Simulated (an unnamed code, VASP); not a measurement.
**Ru (Ruthenium): VASP beside the unnamed code**

Aim: how closely do two programs agree when they are given the same cell, functional and k mesh? The cell is taken from a series of runs on this material, whose earlier steps may have relaxed, scaled, displaced or heated it; both programs get it as it stands.

Calculated with the unnamed code; plane waves, with VASP 6.6.1 beside it; r2SCAN with rVV10.

## (1) The structure

The structure is hexagonal, space group P6_3/mmc (No. 194). The conventional cell has a = 2.698 Å, b = 2.698 Å, c = 4.254 Å, α = 90.00°, β = 90.00°, γ = 120.00°. Nearest to Ru lie 12 Ru at 2.64 to 2.70 Å.

Coordinates:

```cif
data_structure
_symmetry_space_group_name_H-M 'P6_3/mmc'
_symmetry_Int_Tables_number 194
_cell_length_a 2.6977
_cell_length_b 2.6977
_cell_length_c 4.2541
_cell_angle_alpha 90.000
_cell_angle_beta 90.000
_cell_angle_gamma 120.000
_cell_volume 26.81
loop_
_atom_site_label
_atom_site_type_symbol
_atom_site_symmetry_multiplicity
_atom_site_Wyckoff_symbol
_atom_site_fract_x
_atom_site_fract_y
_atom_site_fract_z
_atom_site_occupancy
Ru1 Ru 2 c 0.33333 0.66667 0.25000 1
```

## (2) the unnamed code: zone-centre phonons, r2SCAN with rVV10

The unnamed code runs on its PAW soft_1 files.

Second derivatives magnify differences that forces hide, and they need a tight electronic threshold.

File input.yaml:

```yaml
crystal:
  lattice:
    - [2.6976744853, 0.0, 0.0]
    - [-1.3488372427, 2.3362546354, 0.0]
    - [0.0, 0.0, 4.25414019]
  atoms:
    - { symbol: Ru, position: [0.3333333333, 0.6666666667, 0.25] }
    - { symbol: Ru, position: [0.6666666667, 0.3333333333, 0.75] }
kpoints:
  mp_grid: { grid: [21, 21, 12] }
hamiltonian:
  xc: r2scan
  dispersion: rvv10
  pseudopotentials: { kind: paw, paw: { folder: soft_1 } }
scf:
  occupations: { method: methfessel_paxton, width: 0.2 }
output:
  eigenvalues: true
phonons:
  method: fd
  supercell: [1, 1, 1]
```

Command:

```bash
> dft run input.yaml --threads 4 --pin off --max-ram 15360MiB --backend cpu --events-out ev --progress --plain --runs-dir out
```

Numbers of over 12 decimals in the logs are rounded to 6 here.

Output:

```text
Engine: dft, aarch64-unknown-linux-gnu
Pseudopotentials: kind: paw
Pseudopotential: Ru, paw, valence charge 16, recommended cutoff 500 eV (meta_gga), soft_1/Ru.paw
Functional definition: r2SCAN+rVV10
  parameter k0 = 0.174
  parameter k1 = 0.065
  parameter a1 = 4.9479
  exchange = r2scan_x(k0 = k0, k1 = k1, a1 = a1)
  correlation = r2scan_c + rvv10(11.95, 0.0093)
Crystal: 2 atoms, lattice volume = 26.812 Å³
Basis set: ecut = 500 eV, 687 PW (Γ), exchange–correlation on 120×120×180 points (125 copies of the dense FFT grid, shifted against one another)
Bands: 20, of which v1, the nominal top of the filled ones, is band 16 counted from 1 (15 counted from 0)
Symmetry: 24 space group operations
k-points: 336 of 5292
Non-local potential: Ru, projectors of the file, l = 0: 3, l = 1: 2, l = 2: 2, l = 3: 1
PAW form: soft (Blöchl's): semilocal exchange-correlation on the pseudo side does not see the compensation charge
rVV10 density: all electrons in the spheres
PAW frozen core: Ru, regenerated for the run's functional (the file was generated under x = pbe(κ = 0.804, μ = 0.219515), c = pbe(β = 0.066725))
PAW one-centre angular grid: Ru, 590 points (default); XC on 160 Gauss nodes
Initial density: superposition of atomic densities (chi_scale 0.1, normalization cell)
Initial wavefunctions: pseudopotential atomic-orbital guess
Functional: x = r2scan, c = r2scan + rvv10(b = 11.95, C = 0.0093); τ floored in thin density (d = 2e-4 eV/Å³)
SCF iter   1: F=—  HF=-11779.432122 eV  |F-HF|=—  |Δ(HF+E_count)|=         —  Δρ=1.17e-1  dr2=3.52e0  dr2_τ=8.39e-2  ethr=3.10e-3  ⟨swp⟩=4.9  Hψ=26994  notcnv=0
preconditioner: auto → none  [metal: Δε(μ)=0.007 eV  Ē_g=6.475 eV  σ=0.200 eV  W_gap=0.03  n_scr=8 (ndim 8)  ℏωp=28.7 eV  f_vac=0.000  D(μ)=1.60/eV (n_scr^D=22)  sad-step TF]
SCF iter   2: F=—  HF=-11778.470024 eV  |F-HF|=—  |Δ(HF+E_count)|=   9.62e-1  S|Δr|=    0.00e0  Δρ=5.13e-2  dr2=6.48e-1  dr2_τ=6.29e-2  ethr=3.10e-3  ⟨swp⟩=2.4  Hψ=14608  notcnv=0  defer=30
SCF iter   3: F=—  HF=-11778.456761 eV  |F-HF|=—  |Δ(HF+E_count)|=   1.33e-2  S|Δr|=    0.00e0  Δρ=9.76e-3  dr2=1.60e-2  dr2_τ=8.03e-4  ethr=2.03e-3  ⟨swp⟩=2.1  Hψ=10939  notcnv=0  defer=30
SCF iter   4: F=—  HF=-11778.466246 eV  |F-HF|=—  |Δ(HF+E_count)|=   9.48e-3  S|Δr|=    0.00e0  Δρ=2.82e-3  dr2=2.03e-3  dr2_τ=8.36e-5  ethr=4.99e-5  ⟨swp⟩=2.0  Hψ=12096  notcnv=0  defer=30
SCF iter   5: F=—  HF=-11778.465674 eV  |F-HF|=—  |Δ(HF+E_count)|=   5.72e-4  S|Δr|=    0.00e0  Δρ=4.30e-4  dr2=4.56e-5  dr2_τ=1.67e-6  ethr=6.33e-6  ⟨swp⟩=2.1  Hψ=9480  notcnv=0  defer=30
SCF iter   6: F=—  HF=-11778.465662 eV  |F-HF|=—  |Δ(HF+E_count)|=   1.20e-5  S|Δr|=    0.00e0  Δρ=4.00e-5  dr2=3.53e-7  dr2_τ=1.77e-8  ethr=1.42e-7  ⟨swp⟩=2.2  Hψ=10014  notcnv=0  defer=30
SCF iter   7: F=—  HF=-11778.465663 eV  |F-HF|=—  |Δ(HF+E_count)|=   1.17e-6  S|Δr|=    0.00e0  Δρ=6.07e-6  dr2=4.05e-9  dr2_τ=1.17e-9  ethr=1.10e-9  ⟨swp⟩=2.7  Hψ=12287  notcnv=0  defer=30
SCF iter   8: F=—  HF=-11778.465663 eV  |F-HF|=—  |Δ(HF+E_count)|=  1.82e-10  S|Δr|=    0.00e0  Δρ=9.30e-7  dr2=7.27e-11  dr2_τ=3.79e-11  ethr=1.26e-11  ⟨swp⟩=2.8  Hψ=12402  notcnv=0  defer=30
SCF iter   9: F=-11778.465663 eV  HF=-11778.465663 eV  |F-HF|=1.82e-12  |Δ(HF+E_count)|=  3.27e-11  S|Δr|=    0.00e0  Δρ=4.65e-8  dr2=2.22e-13  dr2_τ=9.19e-13  ethr=1.00e-12  ⟨swp⟩=4.6  Hψ=22407  notcnv=0
SCF 1 converged in 9 iterations: F = -11778.465663 eV  dr2 = 2.22e-13
  greatest PAW one-centre occupation: 0.999 electrons in one spin orbital (limit 2), on the Ru atom at site 1 (counted from 0), in its partial waves of l = 0
rVV10 density: all electrons in the spheres
Initial density: handed on by an earlier stage of this run
Initial wavefunctions: those handed on with the density
iter 1 solved again at ethr=1.00e-12 eV; its pass at ethr=3.10e-3 eV (dr2=2.30e-13 eV) is discarded
[...]
preconditioner: auto → none  [metal: Δε(μ)=0.004 eV  Ē_g=6.197 eV  σ=0.200 eV  W_gap=0.01  n_scr=8 (ndim 8)  ℏωp=28.7 eV  f_vac=0.000  D(μ)=1.71/eV (n_scr^D=22)]
[...]
SCF 2 converged in 2 iterations: F = -11778.465663 eV  dr2 = 6.45e-14
Symmetry: 6 space group operations
k-points: 521 of 5292 (time reversal used)
rVV10 density: all electrons in the spheres
[...]
eigensolver tolerance schedule calibrated: the retry pair's looser diagonalisation under-reported the residual by θ = 0.71 (0.15/decade); ethr = c·dr2/N_el runs at the constant in force after the calibration composes with the one it found (an armed cap, an earlier calibration), c = 4.7e-2
preconditioner: auto → none  [metal: Δε(μ)=0.002 eV  Ē_g=6.197 eV  σ=0.200 eV  W_gap=0.01  n_scr=8 (ndim 8)  ℏωp=28.7 eV  f_vac=0.000  D(μ)=1.71/eV (n_scr^D=22)]
[...]
SCF iter   6: F=—  HF=-11778.465621 eV  |F-HF|=—  |Δ(HF+E_count)|=   5.64e-9  S|Δr|=    0.00e0  Δρ=6.09e-7  dr2=1.55e-10  dr2_τ=2.99e-11  ethr=1.73e-11  ⟨swp⟩=2.0  Hψ=14713  notcnv=0  defer=1
SCF iter   7: F=-11778.465621 eV  HF=-11778.465621 eV  |F-HF|=0.00e0  |Δ(HF+E_count)|=  6.00e-11  S|Δr|=    0.00e0  Δρ=1.29e-7  dr2=4.77e-12  dr2_τ=6.18e-13  ethr=1.00e-12  ⟨swp⟩=4.2  Hψ=52317  notcnv=0
SCF 3 converged in 7 iterations: F = -11778.465621 eV  dr2 = 4.77e-12
  greatest PAW one-centre occupation: 0.999 electrons in one spin orbital (limit 2), on the Ru atom at site 0 (counted from 0), in its partial waves of l = 0
Symmetry: 2 space group operations
k-points: 1547 of 5292 (time reversal used)
rVV10 density: all electrons in the spheres
iter 1 solved again at ethr=5.32e-8 eV; its pass at ethr=3.10e-3 eV (dr2=1.70e-5 eV) is discarded
SCF iter   1: F=—  HF=-11778.465638 eV  |F-HF|=—  |Δ(HF+E_count)|=         —  Δρ=1.08e-4  dr2=9.48e-7  dr2_τ=4.07e-7  ethr=5.32e-8  ⟨swp⟩=3.0  Hψ=163675  notcnv=0  defer=3
preconditioner: auto → none  [metal: Δε(μ)=0.001 eV  Ē_g=6.197 eV  σ=0.200 eV  W_gap=0.00  n_scr=8 (ndim 8)  ℏωp=28.7 eV  f_vac=0.000  D(μ)=1.71/eV (n_scr^D=22)]
SCF iter   2: F=—  HF=-11778.465639 eV  |F-HF|=—  |Δ(HF+E_count)|=   1.01e-6  S|Δr|=    0.00e0  Δρ=5.23e-5  dr2=2.04e-7  dr2_τ=4.15e-8  ethr=2.96e-9  ⟨swp⟩=2.0  Hψ=43478  notcnv=0  defer=3
SCF iter   3: F=—  HF=-11778.465639 eV  |F-HF|=—  |Δ(HF+E_count)|=   4.24e-7  S|Δr|=    0.00e0  Δρ=6.85e-5  dr2=2.87e-6  dr2_τ=1.49e-7  ethr=6.39e-10  ⟨swp⟩=2.9  Hψ=57665  notcnv=0  defer=3  recentre
SCF iter   4: F=—  HF=-11778.465639 eV  |F-HF|=—  |Δ(HF+E_count)|=   2.35e-7  S|Δr|=    0.00e0  Δρ=1.21e-5  dr2=3.97e-8  dr2_τ=3.66e-9  ethr=6.39e-10  ⟨swp⟩=2.0  Hψ=42945  notcnv=0  defer=3
SCF iter   5: F=—  HF=-11778.465639 eV  |F-HF|=—  |Δ(HF+E_count)|=   4.09e-9  S|Δr|=    0.00e0  Δρ=2.13e-6  dr2=5.14e-10  dr2_τ=3.47e-11  ethr=1.24e-10  ⟨swp⟩=1.0  Hψ=30844  notcnv=0  defer=3
SCF iter   6: F=—  HF=-11778.465639 eV  |F-HF|=—  |Δ(HF+E_count)|=  1.09e-10  S|Δr|=    0.00e0  Δρ=5.76e-7  dr2=5.10e-11  dr2_τ=5.68e-12  ethr=1.60e-12  ⟨swp⟩=2.5  Hψ=49969  notcnv=0  defer=3
SCF iter   7: F=-11778.465639 eV  HF=-11778.465639 eV  |F-HF|=7.28e-12  |Δ(HF+E_count)|=  3.27e-11  S|Δr|=    0.00e0  Δρ=7.86e-8  dr2=7.53e-13  dr2_τ=3.56e-13  ethr=1.00e-12  ⟨swp⟩=4.6  Hψ=140456  notcnv=0
SCF 4 converged in 7 iterations: F = -11778.465639 eV  dr2 = 7.53e-13
SCF converged after 2 iterations
Stability not checked: this state was not tested for a lower state beside it, because cold or Methfessel-Paxton smearing, or corrected tetrahedra, fill the levels in a way that the test cannot read (fill_not_monotonic; see scf.lower_state_search)
Free energy (F): -11778.465663 eV
Harris-Foulkes:  -11778.465663 eV  (|F-HF|=3.64e-12)
Internal energy: -11778.463784 eV  (E = F + TS)
E sigma→0 (E₀):  -11778.465193 eV
Entropy (-TS):   -0.001880 eV (-0.940 meV/atom)
Fermi energy:    23.559122 eV
--- Per-component energies (eV) ---
  E_band       = -134.346560
  E_kinetic    = 920.776497
  E_local      = -2510.473010  (includes V_loc(G=0)·N_el)
  E_nonlocal   = 824.877389
  E_hartree    = 831.937781
  E_xc         = -324.573539
  E_vxc        = -479.696327  (∫ρ·V_xc dr)
  E_paw        = -7039.415986  (= ΣΔE_a)
  E_vpaw       = -588.552166  (= ΣTr[D̂ρ^β])
  E_aug_tail   = 0.000899  (compensation charges beyond the density's cutoff)
  E_vtau       = 34.844591  (kinetic-family band-sum trace: ∫τ·v_τ [+ j·A + Jᵃ·Aᵃ] dr)
  E_ewald      = -4480.971911
  E_core_change = -0.621905  (= ΣΔE_core)
  E_smearing   = -0.001880  (= −TS)
  E_closure    = 0.000000  (closes the sum)
  Σ components = -11778.465663   (vs F -11778.465663, Δ=0.00e0)
--- Forces (eV/Å), atoms counted from 1 ---
  atom   1  Ru    -0.00000000    -0.00000000     0.00000000
  atom   2  Ru     0.00000000     0.00000000     0.00000000
  max |Σ_I F_I| component: 1.39e-17 eV/Å
--- Band table (eV; the first three rows and the last of 336) ---
  k-point 0: bands = [... 12 lower, 21.0104, 21.5128, 21.5128, 22.0274, 22.0274, 24.8034, 24.8034, 24.9417]
  k-point 1: bands = [... 12 lower, 20.9677, 21.4619, 21.4619, 22.1504, 22.1504, 24.6609, 24.8100, 24.8100]
  k-point 2: bands = [... 12 lower, 20.8493, 21.3238, 21.3238, 22.4577, 22.4577, 23.9372, 24.8130, 24.8130]
  k-point 335: bands = [... 12 lower, 20.6483, 20.6483, 22.2785, 22.2785, 24.8477, 24.8477, 32.4699, 32.4699]
--- Phonons: 2 displaced members + reference (amplitude 0.0025 Å, Σ member SCF iterations 14) ---
  symmetry images taken by strict's conditions (phonons.symmetry_images: auto; settled by a nonlocal correlation, of whose share no term of the forces tells)
  ASR residual: 2.266e-4 → 0.000e0 eV/Å²; symmetrization residual: 5.329e-15 eV/Å²
  largest component of a force at the reference: 2.8e-17 eV/Å
  ASR residual per site (eV/Å²): 2.27e-4 2.27e-4
  Γ frequencies (cm⁻¹): 0.00 0.00 0.00 205.69 205.69 268.60
  density of states and harmonic sums: on the 26×26×15 q-mesh, interpolated from the force constants of a 1×1×1 supercell (no non-analytic term)
  largest difference from the sums on the solved wave vectors: F 5.01e-1 eV, S 7.60e-4 and C_V 2.58e-4 eV/K
  zero-point energy: 0.058107 eV/cell   skipped modes (ω ≤ 0): 3   left out of the sums: 4.93e-5 of the cell's modes: C_V's classical limit lies that fraction below 3 k_B per atom; for a crystal, a wire or a layer, F and S can be off by more, and a phonons.interpolated_qmesh denser along its periods is the remedy for the sampling
```

The job ended after 68 s (4 threads of Arm Neoverse V1, shared host; peak memory 1.5 GiB).

[end of part 1 of 2]

[Lines on the potential files, build, host, timing and source positions are cut from VASP's logs without a mark.]

[Logs are printed without paths, hosts, clocks, repeated set-up lines and the standing remarks that a program may print on its own settings, such as how far it seeks lower states.]

[Hosts, paths, dates, database ids (printed as entryN), source tags and the programs' standing remarks are cut or masked in the printed files.]

[VASP runs that did not converge can be left out without a line of their own.]
